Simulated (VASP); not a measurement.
# Pb (Fm-3m) in VASP: single point with PBE

Aim: the single point of Pb with PBE.

All numbers are computed with VASP 6.6.1; they aren't measurements. Logs are shortened: lines on timing, memory, paths and dates and some standing lists are left out, and cuts for length are marked.

**1. The structure**

It takes space group Fm-3m (No. 225, cubic). The conventional cell has a = 4.999 Å, b = 4.999 Å, c = 4.999 Å, α = 90.00°, β = 90.00°, γ = 90.00°. Pb (site symmetry m-3m) has 12 Pb at 3.53 Å as nearest neighbours.

**2. Single point, PBE**

The input, INCAR:

```
ALGO = Normal ; EDIFF = 1E-6
ENCUT = 520 ; GGA = PE
ISIF = 2 ; ISMEAR = -1
LASPH = T ; LCHARG = T
LELF = T ; LREAL = F
LVHAR = T ; LWAVE = F
NBANDS = 13 ; NELM = 100
PREC = Accurate ; SIGMA = 0.05
```

The input, KPOINTS:

```
k-points
0
Gamma
  10 10 10
```

The input, POSCAR:

```
Pb
1.0
    0.0000000000      2.4995267423      2.4995267423
    2.4995267423      0.0000000000      2.4995267423
    2.4995267423      2.4995267423      0.0000000000
Pb
1
Direct
    0.0000000000      0.0000000000      0.0000000000
```

Potentials or basis: VASP PAW PBE potentials, release 64 (Pb_d).

Launch:

```sh
cat potpaw_PBE.64/Pb_d/POTCAR > POTCAR
mpirun -np 1 vasp_std > vasp.out
```

OUTCAR:

```text
EDIFF = 1E-6
   ENCUT = 520
   GGA = PE
   ISIF = 2
   ISMEAR = -1
   LASPH = T
   LREAL = F
   NELM = 100
   PREC = Accurate

 ion  position               nearest neighbor table
   1  0.000  0.000  0.000-

  LATTYP: Found a face centered cubic cell.
 ALAT       =     4.9990534846

  Lattice vectors:

 A1 = (   0.0000000000,   2.4995267423,   2.4995267423)
 A2 = (   2.4995267423,   0.0000000000,   2.4995267423)
 A3 = (   2.4995267423,   2.4995267423,   0.0000000000)

Analysis of symmetry for initial positions (statically):
=====================================================================
 Subroutine PRICEL returns:
 Original cell was already a primitive cell.

 Routine SETGRP: Setting up the symmetry group for a
 face centered cubic supercell.

 Subroutine GETGRP returns: Found 48 space group operations
 (whereof 48 operations were pure point group operations)
 out of a pool of 48 trial point group operations.

The static configuration has the point symmetry O_h .

Analysis of symmetry for dynamics (positions and initial velocities):
=====================================================================
 Subroutine PRICEL returns:
 Original cell was already a primitive cell.

 Routine SETGRP: Setting up the symmetry group for a
 face centered cubic supercell.

 Subroutine GETGRP returns: Found 48 space group operations
 (whereof 48 operations were pure point group operations)
 out of a pool of 48 trial point group operations.

The dynamic configuration has the point symmetry O_h .

 Subroutine INISYM returns: Found 48 space group operations
 (whereof 48 operations are pure point group operations),
 and found     1 'primitive' translations

----------------------------------------------------------------------------------------

                                     Primitive cell

  volume of cell :      31.2323

  direct lattice vectors                    reciprocal lattice vectors
     0.000000000  2.499526742  2.499526742    -0.200037868  0.200037868  0.200037868
     2.499526742  0.000000000  2.499526742     0.200037868 -0.200037868  0.200037868
     2.499526742  2.499526742  0.000000000     0.200037868  0.200037868 -0.200037868

  length of vectors
     3.534864618  3.534864618  3.534864618     0.346475750  0.346475750  0.346475750

  position of ions in fractional coordinates (direct lattice)
     0.000000000  0.000000000  0.000000000

  ion indices of the primitive-cell ions
   primitive index   ion index
                 1           1

----------------------------------------------------------------------------------------

 KPOINTS: k-points

Automatic generation of k-mesh.
 Grid dimensions read from file:
 generate k-points for:   10   10   10

 Generating k-lattice:

  Cartesian coordinates                     Fractional coordinates (reciprocal lattice)
    -0.020003787  0.020003787  0.020003787     0.100000000  0.000000000  0.000000000
     0.020003787 -0.020003787  0.020003787     0.000000000  0.100000000  0.000000000
     0.020003787  0.020003787 -0.020003787     0.000000000  0.000000000  0.100000000

  Length of vectors
     0.034647575  0.034647575  0.034647575

  Shift w.r.t. Gamma in fractional coordinates (k-lattice)
     0.000000000  0.000000000  0.000000000

 Subroutine IBZKPT returns following result:
 ===========================================

 Found     47 irreducible k-points:

 Following reciprocal coordinates:
            Coordinates               Weight
  0.000000  0.000000  0.000000      1.000000
  0.100000  0.000000  0.000000      8.000000
  0.200000  0.000000  0.000000      8.000000
  0.300000  0.000000  0.000000      8.000000
  0.400000  0.000000  0.000000      8.000000
  0.500000  0.000000  0.000000      4.000000
[... 16 lines left out ...]
  0.300000  0.300000  0.000000      6.000000
  0.400000  0.300000  0.000000     24.000000
 [... further k-points ...]
   k-points           NKPTS =     47   k-points in BZ     NKDIM =     47   number of bands    NBANDS=     13
   number of dos      NEDOS =    301   number of ions     NIONS =      1
   total plane-waves  NPLWV =  21952
   dimension x,y,z NGX =    28 NGY =   28 NGZ =   28
   dimension x,y,z NGXF=    56 NGYF=   56 NGZF=   56
   ions per type =               1
   NGX,Y,Z   is equivalent  to a cutoff of  13.17, 13.17, 13.17 a.u.
   NGXF,Y,Z  is equivalent  to a cutoff of  26.34, 26.34, 26.34 a.u.
 SYSTEM =  unknown system
   PREC   = accura    normal or accurate (medium, high low for compatibility)
   ISTART =      0    job   : 0-new  1-cont  2-samecut
   ICHARG =      2    charge: 1-file 2-atom 10-const
   ISPIN  =      1    spin polarized calculation?
   LNONCOLLINEAR =      F non collinear calculations
   LSORBIT =      F    spin-orbit coupling
   LASPH  =      T    aspherical Exc in radial PAW
   ENCUT  =  520.0 eV  38.22 Ry    6.18 a.u.   6.57  6.57  6.57*2*pi/ulx,y,z
   NELM   =    100;   NELMIN=  2; NELMDL= -5     # of ELM steps
   EDIFF  = 0.1E-05   stopping-criterion for ELM
   LREAL  =      F    real-space projection
   EDIFFG = 0.1E-04   stopping-criterion for IOM
   NSW    =      0    number of steps for IOM
   IBRION =     -1    ionic relax: 0-MD 1-quasi-New 2-CG
   NFREE  =      0    steps in history (QN), initial steepest desc. (CG)
   ISIF   =      2    stress and relaxation
   ISYM   =      2    0-nonsym 1-usesym 2-fastsym
   POTIM  = 0.5000    time-step for ionic-motion
   TEBEG  =    0.0;   TEEND  =   0.0 temperature during run
   PSTRESS=    0.0 pullay stress
   NELECT =      14.0000    total number of electrons
   NUPDOWN=      -1.0000    fix difference up-down
   EMIN   =  10.00;   EMAX   =-10.00  energy-range for DOS
   EFERMI =   0.00;   METHOD = LEGACY
   ISMEAR =    -1;   SIGMA  =   0.05  broadening in eV -4-tet -1-fermi 0-gaus
   EFERMI_NEDOS =   21; number of points for ismear=-14 and -15
   IALGO  =     38    algorithm
   IMIX   =      4    mixing-type and parameters
     AMIX     =   0.40;   BMIX     =  1.00
     AMIX_MAG =   1.60;   BMIX_MAG =  1.00
  volume/ion in A,a.u.               =      31.23       210.77
  Fermi-wavevector in a.u.,A,eV,Ry     =   1.252900  2.367638 21.357858  1.569758
  Thomas-Fermi vector in A             =   2.386778
   LORBIT       =      0    0 simple, 1 ext, 2 COOP (PROOUT), +10 PAW based schemes
   GGA     = PE    functional components
   LHFCALC =     F    Hartree Fock is set to
   AEXX    =    0.0000 exact exchange contribution
   IVDW    =     0    specifies the selected vdW correction
   LEPSILON=     F    determine dielectric tensor
   LRPA    =     F    only Hartree local field effects (RPA)
 non-spin polarized calculation
  energy-cutoff  :      520.00
  volume of cell :       31.23
 maximum number of plane-waves:       869
 NGX is ok and might be reduce to    28
   NGX = 13   NGY = 13   NGZ = 13

 number of electron      14.0000001 magnetization

 Free energy of the ion-electron system (eV)
  ---------------------------------------------------
  ext. energy  EPLUGINS =         0.00000000
  ---------------------------------------------------
  free energy    TOTEN  =        -3.56111632 eV

  energy without entropy =       -3.55610831  energy(sigma->0) =       -3.55861232

 E-fermi :   6.9881     XC(G=0): -10.0451

 val. band max:        6.7256014497   @ k =  -0.4000   0.4000   0.1000
 cond. band min:       7.0260802055   @ k =   0.4000   0.3000   0.1000
 fundamental gap:      0.3004787558
 Fermi energy:         6.9881359128

 k-point     1 :       0.0000    0.0000    0.0000
  band No.  band energies     occupation
      1     -10.1032      2.00000
      2     -10.1032      2.00000
      3     -10.1032      2.00000
      4      -9.9756      2.00000
      5      -9.9756      2.00000
      6      -4.6041      2.00000
      7      14.1394      0.00000
      8      14.1394      0.00000
      9      14.1394      0.00000
     10      16.6980      0.00000
     11      17.9184      0.00000
     12      19.2223      0.00000
     13      19.2223      0.00000

 k-point     2 :       0.1000    0.0000    0.0000
  band No.  band energies     occupation
      1     -10.1034      2.00000
      2     -10.0907      2.00000
      3     -10.0907      2.00000
      4      -9.9759      2.00000
      5      -9.9759      2.00000
      6      -4.4175      2.00000
      7      12.1676      0.00000
      8      13.9144      0.00000
      9      13.9144      0.00000
     10      16.3055      0.00000
     11      18.8182      0.00000
     12      19.6241      0.00000
     13      19.6241      0.00000

 k-point     3 :       0.2000    0.0000    0.0000
  band No.  band energies     occupation
      1     -10.1060      2.00000
      2     -10.0716      2.00000
      3     -10.0716      2.00000
      4      -9.9622      2.00000
      5      -9.9622      2.00000
      6      -3.8594      2.00000
      7       9.1255      0.00000
      8      13.4103      0.00000
      9      13.4103      0.00000
     10      15.9196      0.00000
     11      18.9795      0.00000
     12      19.5891      0.00000
     13      19.5891      0.00000
[... 305 lines left out ...]
 k-point    23 :       0.3000    0.3000    0.0000
  band No.  band energies     occupation
      1     -10.2003      2.00000
      2     -10.0937      2.00000
      3      -9.9222      2.00000
      4      -9.9222      2.00000
      5      -9.9017      2.00000
      6      -2.4009      2.00000
      7       7.7452      0.00000
      8      10.1812      0.00000
      9      10.1812      0.00000
     10      13.6571      0.00000
     11      14.1205      0.00000
     12      24.1294      0.00000
     13      24.1294      0.00000

 k-point    24 :       0.4000    0.3000    0.0000
  band No.  band energies     occupation
      1     -10.2050      2.00000
      2     -10.1133      2.00000
      3      -9.9206      2.00000
      4      -9.8939      2.00000
      5      -9.8587      2.00000
      6      -1.5547      2.00000
      7       6.2268      2.00000
      8       8.9651      0.00000
      9       9.7965      0.00000
     10      13.3615      0.00000
     11      14.8353      0.00000
     12      23.4532      0.00000
     13      23.4942      0.00000

 [... further k-points ...]
[... 5 lines left out ...]
  --------------------------------------------------------------------------------------
  -------------------------------------------------------------------------------------
  Total        0.1463505      0.1463505      0.1463505     -0.0000000      0.0000000     -0.0000000
  in kB        7.5076057      7.5076057      7.5076057     -0.0000000      0.0000000     -0.0000000
  external PRESSURE =       7.5076057 kB  Pullay stress =       0.0000000 kB

 VOLUME and BASIS-vectors are now :
 -----------------------------------------------------------------------------
  energy-cutoff  :      520.00
  volume of cell :       31.23
      direct lattice vectors                 reciprocal lattice vectors
     0.000000000  2.499526742  2.499526742    -0.200037868  0.200037868  0.200037868
     2.499526742  0.000000000  2.499526742     0.200037868 -0.200037868  0.200037868
     2.499526742  2.499526742  0.000000000     0.200037868  0.200037868 -0.200037868

 POSITION                                       TOTAL-FORCE (eV/Angst)
 -----------------------------------------------------------------------------------
      0.00000      0.00000      0.00000        -0.000000     -0.000000      0.000000
 -----------------------------------------------------------------------------------
    total drift:                               -0.000000     -0.000000     -0.000000

  FREE ENERGIE OF THE ION-ELECTRON SYSTEM (eV)
  ---------------------------------------------------
  free  energy   TOTEN  =        -3.5611163197 eV

  energy  without entropy=       -3.5561083121  energy(sigma->0) =       -3.55861232
```

Run time: 16 s. Hardware: 1 thread of AMD EPYC 7R13 (Zen 3), shared host; peak memory 0.13 GiB.

What came out:

```yaml
Free_energy: -3.5611 eV
Pressure: 0.8 GPa
Band_gap_on_the_k_mesh: none (metal or under the smearing width)
```

Spin-orbit coupling is left out, which matters for the levels of Pb.
